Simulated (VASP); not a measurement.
# HfTi in VASP: notebook, part 2 of 2

VASP 6.6.1. The steps go on from the part before.

### Step 5. Single point, PBEsol (strained)

Contents of INCAR:

```
PREC = Accurate
ENCUT = 520
EDIFF = 1E-6
ISMEAR = 0
SIGMA = 0.1
LREAL = False
LASPH = True
NELM = 100
ALGO = Normal
ISIF = 2
LWAVE = False
LCHARG = False
GGA = PS
NBANDS = 18
```

Contents of KPOINTS:

```
regular mesh
0
Gamma
  15 15 10
```

Contents of POSCAR:

```
HfTi
1.0
    3.1248177370      0.0000000000      0.0000000000
   -1.5624088685      2.7061715424      0.0000000000
    0.0000000000      0.0000000000      4.7448921793
Hf Ti
1 1
Direct
    0.6666666700      0.3333333300      0.5000000000
    0.3333333300      0.6666666700      0.0000000000
```

Potentials or basis: VASP PAW PBE potentials, release 64 (Hf_pv, Ti_sv).

Started as:

```console
cat potpaw_PBE.64/Hf_pv/POTCAR potpaw_PBE.64/Ti_sv/POTCAR > POTCAR
mpirun -np 1 vasp_std > vasp.out
```

OUTCAR:

```text
PREC = Accurate
   ENCUT = 520
   EDIFF = 1E-6
   ISMEAR = 0
   LREAL = False
   LASPH = True
   NELM = 100
   ISIF = 2
   GGA = PS

 ion  position               nearest neighbor table
   1  0.667  0.333  0.500-   2 2.98   2 2.98   2 2.98   2 2.98   2 2.98   2 2.98
   2  0.333  0.667  0.000-   1 2.98   1 2.98   1 2.98   1 2.98   1 2.98   1 2.98

  LATTYP: Found a hexagonal cell.
 ALAT       =     3.1248177370
 C/A-ratio  =     1.5184540599

  Lattice vectors:

 A1 = (   3.1248177370,   0.0000000000,   0.0000000000)
 A2 = (  -1.5624088685,   2.7061715424,   0.0000000000)
 A3 = (   0.0000000000,   0.0000000000,   4.7448921793)

Analysis of symmetry for initial positions (statically):
=====================================================================
 Subroutine PRICEL returns:
 Original cell was already a primitive cell.

 Routine SETGRP: Setting up the symmetry group for a
 hexagonal supercell.

 Subroutine GETGRP returns: Found 12 space group operations
[... 154 lines left out ...]
   NGX = 11   NGY = 11   NGZ = 17

 number of electron      21.9999998 magnetization

 Free energy of the ion-electron system (eV)
  ---------------------------------------------------
  ext. energy  EPLUGINS =         0.00000000
  ---------------------------------------------------
  free energy    TOTEN  =       -18.71482327 eV

  energy without entropy =      -18.70710845  energy(sigma->0) =      -18.71096586

 E-fermi :   6.1768     XC(G=0): -11.4444

 val. band max:        6.1719104428   @ k =   0.3333   0.2000   0.5000
 cond. band min:       6.1773267784   @ k =   0.4000   0.2000   0.3000
 fundamental gap:      0.0054163357
 Fermi energy:         6.1767820399

 k-point     1 :       0.0000    0.0000    0.0000
  band No.  band energies     occupation
      1     -50.5749      2.00000
      2     -27.0387      2.00000
      3     -26.7481      2.00000
      4     -26.7481      2.00000
      5     -24.2115      2.00000
      6     -23.8087      2.00000
[... 481 lines left out ...]
      5     -24.4290      2.00000
      6     -24.1630      2.00000
[... 10 lines left out ...]
     17      10.6641      0.00000
     18      12.3017      0.00000

 [... further k-points ...]
[... 5 lines left out ...]
  --------------------------------------------------------------------------------------
  -------------------------------------------------------------------------------------
  Total       -1.3551347     -1.3551347     -0.6236299      0.0000000      0.0000000      0.0000000
  in kB      -54.1111387    -54.1111387    -24.9018232      0.0000000      0.0000000      0.0000000
  external PRESSURE =     -44.3747002 kB  Pullay stress =       0.0000000 kB

 VOLUME and BASIS-vectors are now :
 -----------------------------------------------------------------------------
  energy-cutoff  :      520.00
  volume of cell :       40.12
      direct lattice vectors                 reciprocal lattice vectors
     3.124817737  0.000000000  0.000000000     0.320018665  0.184762862  0.000000000
    -1.562408868  2.706171542  0.000000000     0.000000000  0.369525725  0.000000000
     0.000000000  0.000000000  4.744892179     0.000000000  0.000000000  0.210752945

 POSITION                                       TOTAL-FORCE (eV/Angst)
 -----------------------------------------------------------------------------------
      1.56241      0.90206      2.37245        -0.000000      0.000000      0.000000
     -0.00000      1.80411      0.00000         0.000000      0.000000      0.000000
 -----------------------------------------------------------------------------------
    total drift:                                0.000027     -0.000015      0.000000

  FREE ENERGIE OF THE ION-ELECTRON SYSTEM (eV)
  ---------------------------------------------------
  free  energy   TOTEN  =       -18.7148232696 eV

  energy  without entropy=      -18.7071084526  energy(sigma->0) =      -18.71096586
```

OSZICAR:

```text
N       E                     dE             d eps       ncg     rms          rms(c)
DAV:   1     0.171904388765E+03    0.17190E+03   -0.12154E+04  5832   0.134E+03
DAV:   2    -0.467113653149E+01   -0.17658E+03   -0.17296E+03  6102   0.373E+02
DAV:   3    -0.200911072368E+02   -0.15420E+02   -0.15198E+02 10160   0.853E+01
DAV:   4    -0.208061746702E+02   -0.71507E+00   -0.71391E+00  6898   0.158E+01
DAV:   5    -0.208351505995E+02   -0.28976E-01   -0.28966E-01  8776   0.263E+00    0.575E+01
DAV:   6    -0.206779673872E+02    0.15718E+00   -0.35398E+01  7600   0.407E+01    0.144E+01
DAV:   7    -0.213427467364E+02   -0.66478E+00   -0.73244E+01  8732   0.345E+01    0.341E+01
DAV:   8    -0.188418602691E+02    0.25009E+01   -0.84065E+00  7844   0.202E+01    0.108E+01
DAV:   9    -0.187165023445E+02    0.12536E+00   -0.13394E+00  8376   0.667E+00    0.128E+00
DAV:  10    -0.187154866421E+02    0.10157E-02   -0.78318E-02  7220   0.162E+00    0.483E-01
DAV:  11    -0.187157220969E+02   -0.23545E-03   -0.26669E-02  8144   0.853E-01    0.400E-01
DAV:  12    -0.187148274127E+02    0.89468E-03   -0.99363E-03  7736   0.447E-01    0.657E-02
DAV:  13    -0.187148249699E+02    0.24428E-05   -0.18463E-04  6540   0.928E-02    0.260E-02
DAV:  14    -0.187148232591E+02    0.17107E-05   -0.13258E-05  7600   0.212E-02    0.266E-02
DAV:  15    -0.187148232696E+02   -0.10486E-07   -0.38922E-06  4938   0.129E-02
   1 F= -.18714823E+02 E0= -.18710966E+02  d E =-.771482E-02
```

It took 95 s on 1 thread of Intel Xeon 6975P-C (Granite Rapids), shared host; peak memory 0.25 GiB.

Results:

| Quantity | Value |
| --- | --- |
| Free energy | -18.7148 eV |
| Pressure | -4.4 GPa |
| Band gap on the k mesh | zero (bands 11 and 12 overlap by 1.20 eV) |

Stress tensor (GPa, compression positive):
```
-5.41  0.00  0.00
 0.00 -5.41  0.00
 0.00  0.00 -2.49
```

Levels at points of the mesh, in eV from the Fermi level:
```
           k point  band 8  band 9  band 10  band 11  band 12  band 13  band 14  band 15
(0.00, 0.00, 0.00)   -6.89   -3.09     0.72     0.72     1.09     1.31     1.43     1.43
(0.00, 0.00, 0.50)   -5.49   -4.06     0.14     0.46     0.54     0.54     0.69     0.69
```

Caveat: the cell differs from its parent crystal (strained); the cell stands under tension; the PAW data sets were made with another functional, which shifts forces and pressure a little; spin-orbit coupling is left out, which moves the levels of the heavy elements.

### Step 6. Summary

| cell | k mesh | gap on the mesh (eV) | pressure (GPa) |
| --- | --- | --- | --- |
| a = 3.245, b = 3.245, c = 5.006 Å, angles 90.0, 90.0, 120.0°, 2 atoms, strained | 15 × 15 × 10 | none | -14.4 |
| a = 3.023, b = 3.023, c = 4.659 Å, angles 90.0, 90.0, 120.0°, 2 atoms, strained | 15 × 15 × 10 | none | 5.2 |
| a = 3.086, b = 3.086, c = 4.829 Å, angles 90.0, 90.0, 120.0°, 2 atoms, one atom moved | 15 × 15 × 8 | none | -3.8 |
| a = 3.125, b = 3.125, c = 4.745 Å, angles 90.0, 90.0, 120.0°, 2 atoms, strained | 15 × 15 × 10 | none | -4.4 |

Alike in all rows: task single point; level PBEsol; potentials or basis VASP PAW PBE potentials, release 64 (Hf_pv, Ti_sv); no spin polarisation; cutoff (eV) 520; smearing gaussian 0.1 eV.

Caveats: the PAW data sets were made with another functional, which shifts forces and pressure a little; spin-orbit coupling is left out, which moves the levels of the heavy elements; the cell stands under tension (at least some runs); the cell stands under pressure (at least some runs).

Absolute energies hang on the potentials; compare differences alone.
